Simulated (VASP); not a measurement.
**NaScSe2: optical spectrum**

Aim: the dielectric function of NaScSe2 for independent particles, and its static limit with local fields. The cell has space group R-3m. The start is a cell from a database of measured crystal structures.

Calculated with VASP 6.6.1; PBE; plane waves and PAW (Se, Sc_sv, Na_pv), in the first sound run; inputs show where later runs differ.

Most raw output is cut from this account.

## (1) The structure

The structure is trigonal, space group R-3m (No. 166). The conventional cell has a = 3.919 Å, b = 3.919 Å, c = 20.708 Å, α = 90.00°, β = 90.00°, γ = 120.00°. Nearest to Se lie 3 Sc at 2.72 Å and 3 Na at 2.98 Å. Nearest to Sc lie 6 Se at 2.72 Å. Nearest to Na lie 6 Se at 2.98 Å. Farther neighbours and most contacts between anions are not listed.

As a file:

```xyz
4
Lattice="1.9595 1.1313 6.9027 -1.9595 1.1313 6.9027 0.0000 -2.2627 6.9027" Properties=species:S:1:pos:R:3 pbc="T T T"
Se    0.0000    0.0000   15.7468
Se    0.0000    0.0000    4.9612
Sc    0.0000    0.0000   10.3540
Na    0.0000    0.0000    0.0000
```

## (2) Ground state

The ground state comes first.

INCAR reads:

```
SYSTEM = NaScSe2
PREC = Accurate
ENCUT = 400
EDIFF = 1E-07
NELM = 100
ISMEAR = 0
SIGMA = 0.05
LREAL = .FALSE.
ALGO = Normal
GGA = PE
NBANDS = 21
LASPH = .TRUE.
LORBIT = 11
LWAVE = .FALSE.
LCHARG = .FALSE.
KPAR = 4
```

POSCAR reads:

```
NaScSe2
1.0
    1.9595499654      1.1313467000      6.9026700000
   -1.9595499654      1.1313467000      6.9026700000
    0.0000000000     -2.2626934000      6.9026700000
Se Sc Na
2 1 1
Direct
    0.7604200000      0.7604200000      0.7604200000
    0.2395800000      0.2395800000      0.2395800000
    0.5000000000      0.5000000000      0.5000000000
    0.0000000000      0.0000000000      0.0000000000
```

KPOINTS reads:

```
Automatic mesh
0
Gamma
7 7 7
0 0 0
```

Potentials, in the order of the species: Se, Sc_sv and Na_pv (PBE family, release 64).

Run with:

```console
mpirun -np 4 vasp_std
```

The job ended after 65 s (4 MPI ranks of Intel Xeon Platinum 8259CL at 2.50GHz (Skylake/Cascade Lake), shared host; peak memory 1.4 GiB).

The gap is read on the k-mesh alone, so it is an upper bound where the band edges lie off the mesh.

This step gave:

* free energy (TOTEN): -20.90 eV
* Fermi energy: 2.984 eV
* pressure: 1.052 GPa
* gap on the k-mesh: 1.287 eV
* least direct gap on the k-mesh: 1.923 eV

The cell has a gap of 1.29 eV on this mesh. Spin-orbit coupling is left out, which can shift or reorder these edges. Forces of up to 0.083 eV/Å remain in these settings.

## (3) Spectrum

LOPTICS sums the direct transitions; the mesh is finer and NBANDS larger than for the ground state.

Edit INCAR of step 2 so:

```diff
@@ -10,5 +10,4 @@
 GGA = PE
-NBANDS = 21
+NBANDS = 56
 LASPH = .TRUE.
-LORBIT = 11
 LWAVE = .FALSE.
@@ -16 +15,4 @@
 KPAR = 4
+LOPTICS = .TRUE.
+NEDOS = 2000
+CSHIFT = 0.15
```

POSCAR is that of step 2.

KPOINTS reads:

```
Automatic mesh
0
Gamma
9 9 9
0 0 0
```

Run with:

```console
mpirun -np 4 vasp_std
```

The job ended after 4.3 min (4 MPI ranks; peak memory 2.6 GiB).

These are independent-particle spectra without excitons or local fields, and fine structure depends on the mesh and on CSHIFT.

This step gave:

```yaml
free_energy_toten: -20.91 eV
fermi_energy: 2.923 eV
pressure: 1.045 GPa
gap_on_the_k_mesh: 1.277 eV
least_direct_gap_on_the_k_mesh: 1.925 eV
```

The imaginary dielectric function has structure finer than the step of the table below, so its rows give means over 1 eV, whole bins alone (the curve runs from 0 to 25.0 eV). Peaks (eV: height): xx 2.5: 11.0, 4.2: 9.61, 7.3: 4.94; zz 4.3: 9.56, 7.2: 7.76.

Absorption under the direct gap is the tail of the CSHIFT broadening, and fine structure depends on the mesh. Imaginary dielectric function against photon energy; means over each step:

```csv
photon energy (eV),xx,zz
1,0.318,0.119
2,4.80,0.951
3,7.37,4.62
4,8.25,7.29
5,7.48,7.04
6,4.39,6.02
7,4.38,6.77
8,4.38,3.79
9,3.79,2.95
10,2.87,2.87
11,2.25,2.47
12,1.40,1.65
13,0.948,0.941
14,0.713,0.758
15,0.545,0.558
16,0.424,0.511
17,0.310,0.395
18,0.293,0.298
19,0.241,0.222
20,0.213,0.167
21,0.149,0.132
22,0.135,0.131
23,0.0978,0.101
24,0.0870,0.0879
```

The real dielectric function by photon energy:

```csv
photon energy (eV),xx,zz
0,8.67,6.85
1,9.43,7.19
2,13.5,8.82
3,5.76,7.85
4,6.09,8.32
5,1.03,2.96
6,-0.351,1.51
7,1.54,1.42
8,0.425,-1.68
9,-1.01,-0.556
10,-1.02,-0.365
11,-1.15,-0.901
12,-1.08,-1.38
13,-0.651,-0.650
14,-0.435,-0.381
15,-0.232,-0.240
16,-0.140,-0.0979
17,0.124,0.0140
18,0.179,0.112
19,0.312,0.255
20,0.354,0.362
21,0.458,0.460
22,0.524,0.535
23,0.595,0.585
24,0.654,0.654
```

## (4) Static response with local fields

Perturbation theory (LEPSILON) gives the dielectric tensor with local fields, and the Born charges.

INCAR reads:

```
SYSTEM = NaScSe2
PREC = Accurate
ENCUT = 400
EDIFF = 1E-08
NELM = 100
ISMEAR = 0
SIGMA = 0.01
LREAL = .FALSE.
ALGO = Normal
GGA = PE
NBANDS = 21
LASPH = .TRUE.
LWAVE = .FALSE.
LCHARG = .FALSE.
KPAR = 4
LEPSILON = .TRUE.
```

POSCAR is that of step 3.

KPOINTS is that of step 3.

Run with:

```console
mpirun -np 4 vasp_std
```

The job ended after 28 min (4 MPI ranks; peak memory 3.5 GiB).

Energies printed during the response cycles are not total energies of the cell. The dielectric response converges more slowly with the mesh than energies do, so tensor and charges may still move on a finer one.

Numbers from this step:

```
Fermi energy : 2.762 eV
pressure     : 1.043 GPa
```

Electronic dielectric tensor with local fields:

```
8.23 0.00 0.00
0.00 8.23 0.00
0.00 0.00 5.27
```

Born effective charge (e), principal values of the symmetric part by kind of site:

```csv
atom,atoms with these values,low,middle,high,mean
Se1,2,-2.84,-2.84,-1.68,-2.45
Sc3,1,1.54,4.60,4.60,3.58
Na4,1,1.07,1.07,1.83,1.32
```

In full for Sc3:

```
4.60 0.00 0.00
0.00 4.60 0.00
0.00 0.00 1.54
```

The mean electronic (clamped-ion) dielectric constant is 7.25.

## (5) Spectrum at LDA

This step: LDA; plane waves and PAW (Se, Sc_sv, Na_pv) (VASP 6.6.1).

The spectrum is made again with LDA.

INCAR reads:

```
SYSTEM = NaScSe2
PREC = Accurate
ENCUT = 400
EDIFF = 1E-07
NELM = 100
ISMEAR = 0
SIGMA = 0.05
LREAL = .FALSE.
ALGO = Normal
GGA = CA
NBANDS = 56
LASPH = .TRUE.
LWAVE = .FALSE.
LCHARG = .FALSE.
KPAR = 4
LOPTICS = .TRUE.
NEDOS = 2000
CSHIFT = 0.15
```

POSCAR is that of step 4.

KPOINTS is that of step 4.

Run with:

```console
mpirun -np 4 vasp_std
```

Wall time 3.3 min (4 MPI ranks); peak memory 2.4 GiB; 11 min of CPU time.

The PAW data sets were made with PBE, though LDA sets exist; this is a small mismatch.

Numbers from this step:

```
free energy (TOTEN)            : -23.00 eV
Fermi energy                   : 2.629 eV
pressure                       : -3.254 GPa
gap on the k-mesh              : 1.145 eV
least direct gap on the k-mesh : 1.797 eV
```

The imaginary dielectric function has structure finer than the step of the table below, so its rows give means over 1 eV, whole bins alone (the curve runs from 0 to 25.0 eV). Peaks (eV: height): xx 2.4: 11.9, 4.1: 9.75; zz 4.2: 10.2, 7.1: 8.01.

Absorption under the direct gap is the tail of the CSHIFT broadening, and fine structure depends on the mesh. Imaginary dielectric function against photon energy; means over each step:

```csv
photon energy (eV),xx,zz
1,0.431,0.145
2,6.49,1.54
3,7.16,4.98
4,8.64,7.80
5,7.51,7.16
6,4.53,6.41
7,4.46,6.80
8,4.42,3.48
9,3.58,2.82
10,2.75,2.76
11,2.12,2.35
12,1.32,1.56
13,0.920,0.923
14,0.704,0.751
15,0.525,0.544
16,0.405,0.499
17,0.306,0.398
18,0.288,0.300
19,0.244,0.222
20,0.216,0.169
21,0.153,0.133
22,0.135,0.132
23,0.0986,0.103
24,0.0892,0.0906
```

The real dielectric function by photon energy:

```csv
photon energy (eV),xx,zz
0,9.28,7.21
1,10.2,7.61
2,14.2,9.71
3,5.91,7.63
4,5.50,8.36
5,0.762,3.18
6,-0.447,1.42
7,1.32,0.827
8,0.454,-1.59
9,-1.22,-0.594
10,-0.983,-0.500
11,-1.16,-0.913
12,-1.04,-1.36
13,-0.616,-0.603
14,-0.402,-0.383
15,-0.211,-0.198
16,-0.112,-0.0874
17,0.142,0.0356
18,0.205,0.120
19,0.330,0.267
20,0.359,0.367
21,0.459,0.471
22,0.528,0.548
23,0.606,0.600
24,0.667,0.665
```

## (6) What came out

| Quantity | Value |
| --- | --- |
| PBE, independent particles | eps xx at zero frequency 8.67, centre of weight of eps2 xx, over the range kept, at 6.57 eV, mesh 9×9×9 |
| LDA, independent particles | eps xx at zero frequency 9.28, centre of weight of eps2 xx, over the range kept, at 6.38 eV, mesh 9×9×9 |
| PBE, with local fields | eps 8.23, 8.23, 5.27 |

**Reading.** Local fields, and the bands above those summed, take the mean static value from 8.06 to 7.25. Excitons and quasiparticle shifts are absent, so the onset can't be set against measurement and its shape can differ. Spin-orbit coupling is left out; with Se in the cell it can split or shift band edges, by an amount that depends on which atoms form them and isn't tested here.

[Lines on the potential files, build, host, timing and source positions are cut from VASP's logs without a mark.]

[Logs are printed without paths, hosts, clocks, repeated set-up lines and the standing remarks that a program may print on its own settings, such as how far it seeks lower states.]

[Hosts, paths, dates, database ids (printed as entryN), source tags and the programs' standing remarks are cut or masked in the printed files.]
